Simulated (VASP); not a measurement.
# NiAsRh (Pmmn) in VASP: further runs

NiAsRh is run at these levels: PBEsol; tasks: single point.

Everything below comes from runs of VASP 6.6.1. Logs are shortened: lines on timing, memory, paths and dates and some standing lists are left out, and cuts for length are marked.

## (1) The cell of the first run

Symmetry: Pmmn, No. 59, orthorhombic system. The conventional cell has a = 3.398 Å, b = 3.598 Å, c = 6.172 Å, α = 90.00°, β = 90.00°, γ = 90.00°. Ni (site symmetry mm2) has 4 As at 2.32 to 2.37 Å and 4 Ni at 2.47 Å and 4 Rh at 2.80 to 2.88 Å within 3.1 Å. Within 3.1 Å of As (site symmetry mm2) lie 4 Ni at 2.32 to 2.37 Å and 5 Rh at 2.38 to 2.57 Å. Within 3.1 Å of Rh (site symmetry mm2) lie 5 As at 2.38 to 2.57 Å and 4 Ni at 2.80 to 2.88 Å and 4 Rh at 3.00 Å.

## (2) Single point, PBEsol (uniaxial strain along a: -4.5 %)

File INCAR:

```
  PREC = Accurate
  ENCUT = 520
  EDIFF = 1E-6
  ISMEAR = 0
  SIGMA = 0.1
  LREAL = F
  LASPH = T
  NELM = 100
  ALGO = Fast
  ISIF = 2
  LWAVE = F
  LCHARG = F
  GGA = PS
  NBANDS = 39
```

File KPOINTS:

```
Automatic mesh
0
Gamma
  10 10 6
```

File POSCAR:

```
NiAsRh
1.0
    3.3979060707      0.0000000000      0.0000000000
    0.0000000000      3.5980445172      0.0000000000
    0.0000000000      0.0000000000      6.1717697728
Ni As Rh
2 2 2
Direct
    0.0000000000      0.0000000000      0.0024615701
    0.5000000000      0.5000000000     -0.0024615701
    0.0000000000      0.5000000000      0.2525014756
    0.5000000000      0.0000000000      0.7474985244
    0.0000000000      0.5000000000      0.6375102300
    0.5000000000      0.0000000000      0.3624897700
```

Potentials or basis: VASP PAW PBE potentials, release 64 (Ni, As, Rh_pv).

Run with:

```sh
$ cat potpaw_PBE.64/Ni/POTCAR potpaw_PBE.64/As/POTCAR potpaw_PBE.64/Rh_pv/POTCAR > POTCAR
$ mpirun -np 1 vasp_std > vasp.out
```

OUTCAR:

```text
PREC = Accurate
   ENCUT = 520
   EDIFF = 1E-6
   ISMEAR = 0
   LREAL = F
   LASPH = T
   NELM = 100
   ISIF = 2
   GGA = PS

 ion  position               nearest neighbor table
   1  0.000  0.000  0.002-   4 2.32   4 2.32   3 2.37   3 2.37   2 2.47   2 2.47   2 2.47   2 2.47
                             6 2.80   6 2.80   5 2.88   5 2.88
   2  0.500  0.500  0.998-   3 2.32   3 2.32   4 2.37   4 2.37   1 2.47   1 2.47   1 2.47   1 2.47
                             5 2.80   5 2.80   6 2.88   6 2.88
   3  0.000  0.500  0.253-   2 2.32   2 2.32   1 2.37   1 2.37   5 2.38   6 2.57   6 2.57   6 2.57
                             6 2.57
   4  0.500  0.000  0.747-   1 2.32   1 2.32   2 2.37   2 2.37   6 2.38   5 2.57   5 2.57   5 2.57
                             5 2.57
   5  0.000  0.500  0.638-   3 2.38   4 2.57   4 2.57   4 2.57   4 2.57   2 2.80   2 2.80   1 2.88
                             1 2.88   6 3.00   6 3.00   6 3.00   6 3.00
   6  0.500  0.000  0.362-   4 2.38   3 2.57   3 2.57   3 2.57   3 2.57   1 2.80   1 2.80   2 2.88
                             2 2.88   5 3.00   5 3.00   5 3.00   5 3.00

  LATTYP: Found a simple orthorhombic cell.
 ALAT       =     3.3979060707
 B/A-ratio  =     1.0589005235
 C/A-ratio  =     1.8163450208

  Lattice vectors:

 A1 = (   3.3979060707,   0.0000000000,   0.0000000000)
 A2 = (   0.0000000000,   3.5980445172,   0.0000000000)
 A3 = (   0.0000000000,   0.0000000000,   6.1717697728)

Analysis of symmetry for initial positions (statically):
=====================================================================
 Subroutine PRICEL returns:
 Original cell was already a primitive cell.

 Routine SETGRP: Setting up the symmetry group for a
 simple orthorhombic supercell.

 Subroutine GETGRP returns: Found  8 space group operations
 (whereof  4 operations were pure point group operations)
 out of a pool of  8 trial point group operations.

The static configuration has the point symmetry C_2v.
 The point group associated with its full space group is D_2h.

Analysis of symmetry for dynamics (positions and initial velocities):
=====================================================================
 Subroutine PRICEL returns:
 Original cell was already a primitive cell.

 Routine SETGRP: Setting up the symmetry group for a
 simple orthorhombic supercell.

 Subroutine GETGRP returns: Found  8 space group operations
 (whereof  4 operations were pure point group operations)
 out of a pool of  8 trial point group operations.

The dynamic configuration has the point symmetry C_2v.
 The point group associated with its full space group is D_2h.
[... 106 lines left out ...]
   NELM   =    100;   NELMIN=  2; NELMDL= -5     # of ELM steps
   EDIFF  = 0.1E-05   stopping-criterion for ELM
   LREAL  =      F    real-space projection
   EDIFFG = 0.1E-04   stopping-criterion for IOM
   NSW    =      0    number of steps for IOM
   IBRION =     -1    ionic relax: 0-MD 1-quasi-New 2-CG
   NFREE  =      0    steps in history (QN), initial steepest desc. (CG)
   ISIF   =      2    stress and relaxation
   ISYM   =      2    0-nonsym 1-usesym 2-fastsym
   POTIM  = 0.5000    time-step for ionic-motion
   TEBEG  =    0.0;   TEEND  =   0.0 temperature during run
   PSTRESS=    0.0 pullay stress
   NELECT =      60.0000    total number of electrons
   NUPDOWN=      -1.0000    fix difference up-down
   EMIN   =  10.00;   EMAX   =-10.00  energy-range for DOS
   EFERMI =   0.00;   METHOD = LEGACY
   ISMEAR =     0;   SIGMA  =   0.10  broadening in eV -4-tet -1-fermi 0-gaus
   EFERMI_NEDOS =   21; number of points for ismear=-14 and -15
   IALGO  =     68    algorithm
   IMIX   =      4    mixing-type and parameters
     AMIX     =   0.40;   BMIX     =  1.00
     AMIX_MAG =   1.60;   BMIX_MAG =  1.00
  volume/ion in A,a.u.               =      12.58        84.87
  Fermi-wavevector in a.u.,A,eV,Ry     =   1.516687  2.866123 31.298029  2.300340
  Thomas-Fermi vector in A             =   2.626043
   LORBIT       =      0    0 simple, 1 ext, 2 COOP (PROOUT), +10 PAW based schemes
   GGA     = PS    functional components
   LHFCALC =     F    Hartree Fock is set to
   AEXX    =    0.0000 exact exchange contribution
   IVDW    =     0    specifies the selected vdW correction
   LEPSILON=     F    determine dielectric tensor
   LRPA    =     F    only Hartree local field effects (RPA)
 non-spin polarized calculation
 RMM-DIIS sequential band-by-band and
 Gauss-broadening in eV      SIGMA  =   0.10
  energy-cutoff  :      520.00
  volume of cell :       75.45
 maximum number of plane-waves:      2060
 NGX is ok and might be reduce to    28
   NGX = 13   NGY = 13   NGZ = 23

 number of electron      60.0000044 magnetization

 Free energy of the ion-electron system (eV)
  ---------------------------------------------------
  ext. energy  EPLUGINS =         0.00000000
  ---------------------------------------------------
  free energy    TOTEN  =       -41.32948731 eV

  energy without entropy =      -41.32668618  energy(sigma->0) =      -41.32808674

 E-fermi :  10.9999     XC(G=0): -13.3332

 val. band max:       10.9329658060   @ k =   0.0000   0.1000   0.0000
 cond. band min:      11.0550671385   @ k =   0.2000   0.1000   0.5000
 fundamental gap:      0.1221013325
 Fermi energy:        10.9999406196

 k-point     1 :       0.0000    0.0000    0.0000
  band No.  band energies     occupation
      1     -35.5326      2.00000
      2     -35.4693      2.00000
      3     -35.3954      2.00000
      4     -35.3231      2.00000
      5     -35.3156      2.00000
      6     -35.2544      2.00000
[... 997 lines left out ...]
     38      16.6614      0.00000
     39      20.3820      0.00000

 [... further k-points ...]
[... 5 lines left out ...]
  --------------------------------------------------------------------------------------
  -------------------------------------------------------------------------------------
  Total        4.5248126      2.0354290      1.3059901      0.0000000      0.0000000      0.0000000
  in kB       96.0779123     43.2194189     27.7308294      0.0000000      0.0000000      0.0000000
  external PRESSURE =      55.6760535 kB  Pullay stress =       0.0000000 kB

 VOLUME and BASIS-vectors are now :
 -----------------------------------------------------------------------------
  energy-cutoff  :      520.00
  volume of cell :       75.45
      direct lattice vectors                 reciprocal lattice vectors
     3.397906071  0.000000000  0.000000000     0.294298894  0.000000000  0.000000000
     0.000000000  3.598044517  0.000000000     0.000000000  0.277928746  0.000000000
     0.000000000  0.000000000  6.171769773     0.000000000  0.000000000  0.162028079

 POSITION                                       TOTAL-FORCE (eV/Angst)
 -----------------------------------------------------------------------------------
      0.00000      0.00000      0.01519         0.000000      0.000000      0.048906
      1.69895      1.79902      6.15658         0.000000      0.000000     -0.048906
      0.00000      1.79902      1.55838         0.000000      0.000000      0.133818
      1.69895      0.00000      4.61339         0.000000      0.000000     -0.133818
      0.00000      1.79902      3.93457         0.000000      0.000000     -0.042189
      1.69895      0.00000      2.23720         0.000000      0.000000      0.042189
 -----------------------------------------------------------------------------------
    total drift:                                0.000000     -0.000000      0.000000

  FREE ENERGIE OF THE ION-ELECTRON SYSTEM (eV)
  ---------------------------------------------------
  free  energy   TOTEN  =       -41.3294873106 eV

  energy  without entropy=      -41.3266861775  energy(sigma->0) =      -41.32808674
```

OSZICAR:

```text
N       E                     dE             d eps       ncg     rms          rms(c)
DAV:   1     0.613093731297E+03    0.61309E+03   -0.31133E+04 11744   0.184E+03
DAV:   2     0.324760529443E+01   -0.60985E+03   -0.58586E+03 11400   0.488E+02
DAV:   3    -0.425737834143E+02   -0.45821E+02   -0.43356E+02 12430   0.143E+02
DAV:   4    -0.439390819640E+02   -0.13653E+01   -0.13547E+01 12933   0.245E+01
DAV:   5    -0.439784875246E+02   -0.39406E-01   -0.39395E-01 14933   0.424E+00    0.240E+01
RMM:   6    -0.496046802943E+02   -0.56262E+01   -0.45046E+01 13150   0.512E+01    0.300E+01
RMM:   7    -0.414895804854E+02    0.81151E+01   -0.12336E+01 11313   0.300E+01    0.571E+00
RMM:   8    -0.413455657137E+02    0.14401E+00   -0.70421E-01 11380   0.590E+00    0.360E+00
RMM:   9    -0.413458499916E+02   -0.28428E-03   -0.20059E-01 13025   0.188E+00    0.152E+00
RMM:  10    -0.413299185850E+02    0.15931E-01   -0.18766E-02 12462   0.835E-01    0.485E-01
RMM:  11    -0.413307012385E+02   -0.78265E-03   -0.11821E-02 12241   0.541E-01    0.247E-01
RMM:  12    -0.413294660069E+02    0.12352E-02   -0.41747E-03 12425   0.555E-01    0.840E-02
RMM:  13    -0.413295212383E+02   -0.55231E-04   -0.93413E-04 13113   0.207E-01    0.769E-02
RMM:  14    -0.413295046401E+02    0.16598E-04   -0.30777E-04 13595   0.139E-01    0.429E-02
RMM:  15    -0.413294905149E+02    0.14125E-04   -0.13038E-04 13935   0.649E-02    0.219E-02
RMM:  16    -0.413294878941E+02    0.26208E-05   -0.31260E-05 13712   0.285E-02    0.113E-02
RMM:  17    -0.413294873106E+02    0.58348E-06   -0.61479E-06 10360   0.165E-02
   1 F= -.41329487E+02 E0= -.41328087E+02  d E =-.280113E-02
```

stdout:

```text
POSCAR found type information on POSCAR NiAsRh
 POSCAR found :  3 types and       6 ions
 scaLAPACK will be used
 -----------------------------------------------------------------------------
|                                                                             |
|                                                                             |
|     You enforced a specific xc type in the INCAR file but a different       |
|     I HOPE YOU KNOW WHAT YOU ARE DOING!                                     |
|                                                                             |
 -----------------------------------------------------------------------------

 LDA part: xc-table for (Slater+PW92), standard interpolation
 POSCAR, INCAR and KPOINTS ok, starting setup
 FFT: planning ... GRIDC
 FFT: planning ... GRID_SOFT
 FFT: planning ... GRID
 WAVECAR not read
 entering main loop
```

Wall time 4.6 min (1 thread of AMD EPYC 9R45 (Zen 5), shared host); peak memory 0.44 GiB.

What came out:

```yaml
Free_energy: -41.3295 eV
Pressure: 5.6 GPa
Largest_force: 0.134 eV/Å
Band_gap_on_the_k_mesh: zero (bands 30 and 31 overlap by 1.03 eV)
```

Forces on the atoms (eV/Å):
```
Ni   0.000  0.000  0.049
Ni   0.000  0.000 -0.049
As   0.000  0.000  0.134
As   0.000  0.000 -0.134
Rh   0.000  0.000 -0.042
Rh   0.000  0.000  0.042
```

Stress tensor (GPa, compression positive):
```
9.61 0.00 0.00
0.00 4.32 0.00
0.00 0.00 2.77
```

Caveat: the cell differs from its parent crystal (uniaxial strain along a: -4.5 %); the stress differs along the axes, from 3 to 10 GPa; the PAW data sets were made with another functional, which shifts forces and pressure a little. Spin polarisation is off, so any magnetic state and its effect on volume and gap are missing.

## (3) Single point, PBEsol (uniaxial strain along a: -3.0 %)

File INCAR:

```
SYSTEM = NiAsRh
PREC = Accurate ; ENCUT = 520
EDIFF = 1E-6 ; ISMEAR = 0
SIGMA = 0.1 ; LREAL = .FALSE.
LASPH = .TRUE. ; NELM = 100
ALGO = Fast ; ISIF = 2
LWAVE = .FALSE. ; LCHARG = .FALSE.
GGA = PS ; NBANDS = 39
```

File KPOINTS:

```
regular mesh
0
G
  10 10 6
  0 0 0
```

File POSCAR:

```
NiAsRh
1.0
    3.4512763231      0.0000000000      0.0000000000
    0.0000000000      3.5847019541      0.0000000000
    0.0000000000      0.0000000000      6.1488831111
Ni As Rh
2 2 2
Direct
    0.0000000000      0.0000000000      0.0011567058
    0.5000000000      0.5000000000     -0.0011567058
    0.0000000000      0.5000000000      0.2520716722
    0.5000000000      0.0000000000      0.7479283278
    0.0000000000      0.5000000000      0.6379961708
    0.5000000000      0.0000000000      0.3620038292
```

Potentials or basis: VASP PAW PBE potentials, release 64 (Ni, As, Rh_pv).

Run with:

```sh
$ cat potpaw_PBE.64/Ni/POTCAR potpaw_PBE.64/As/POTCAR potpaw_PBE.64/Rh_pv/POTCAR > POTCAR
$ mpirun -np 1 vasp_std > vasp.out
```

Wall time 4.9 min (1 thread of AMD EPYC 9R45 (Zen 5), shared host); peak memory 0.44 GiB.

It converged, with:

- Free energy: -41.3770 eV
- Pressure: 3.7 GPa
- Largest force: 0.124 eV/Å
- Band gap on the k mesh: zero (bands 30 and 31 overlap by 1.16 eV)

Forces on the atoms (eV/Å):
```
Ni   0.000  0.000  0.043
Ni   0.000  0.000 -0.043
As   0.000  0.000  0.124
As   0.000  0.000 -0.124
Rh   0.000  0.000 -0.040
Rh   0.000  0.000  0.040
```

Stress tensor (GPa, compression positive):
```
6.42 0.00 0.00
0.00 2.82 0.00
0.00 0.00 1.80
```

Levels at points of the mesh, in eV from the Fermi level:
| k point | band 27 | band 28 | band 29 | band 30 | band 31 | band 32 | band 33 | band 34 |
| --- | --- | --- | --- | --- | --- | --- | --- | --- |
| (0.00, 0.00, 0.00) | -1.17 | -1.13 | -1.03 | -0.83 | -0.37 | 2.45 | 2.58 | 2.74 |
| (0.50, 0.00, 0.00) | -1.32 | -1.32 | -0.92 | -0.92 | 0.66 | 0.66 | 3.50 | 3.50 |
| (0.00, 0.50, 0.00) | -1.31 | -1.31 | -0.96 | -0.96 | 0.45 | 0.45 | 3.56 | 3.56 |
| (0.50, 0.50, 0.00) | -1.07 | -1.07 | -0.29 | -0.29 | 0.96 | 0.96 | 1.27 | 1.27 |
| (0.00, 0.00, 0.50) | -1.03 | -1.02 | -0.37 | 0.79 | 1.16 | 1.40 | 1.68 | 2.29 |
| (0.50, 0.00, 0.50) | -1.01 | -1.01 | -0.97 | -0.97 | 1.74 | 1.74 | 3.54 | 3.54 |
| (0.00, 0.50, 0.50) | -1.20 | -1.20 | -0.95 | -0.95 | 1.50 | 1.50 | 3.66 | 3.66 |
| (0.50, 0.50, 0.50) | -1.06 | -1.06 | -0.73 | -0.73 | 1.11 | 1.11 | 1.14 | 1.14 |

Caveat: the cell differs from its parent crystal (uniaxial strain along a: -3.0 %); the cell stands under pressure; the PAW data sets were made with another functional, which shifts forces and pressure a little. Spin polarisation is off, so any magnetic state and its effect on volume and gap are missing.

[end of part 1 of 2]

The gap in the log of VASP goes by the Fermi energy; the results here count the filled bands.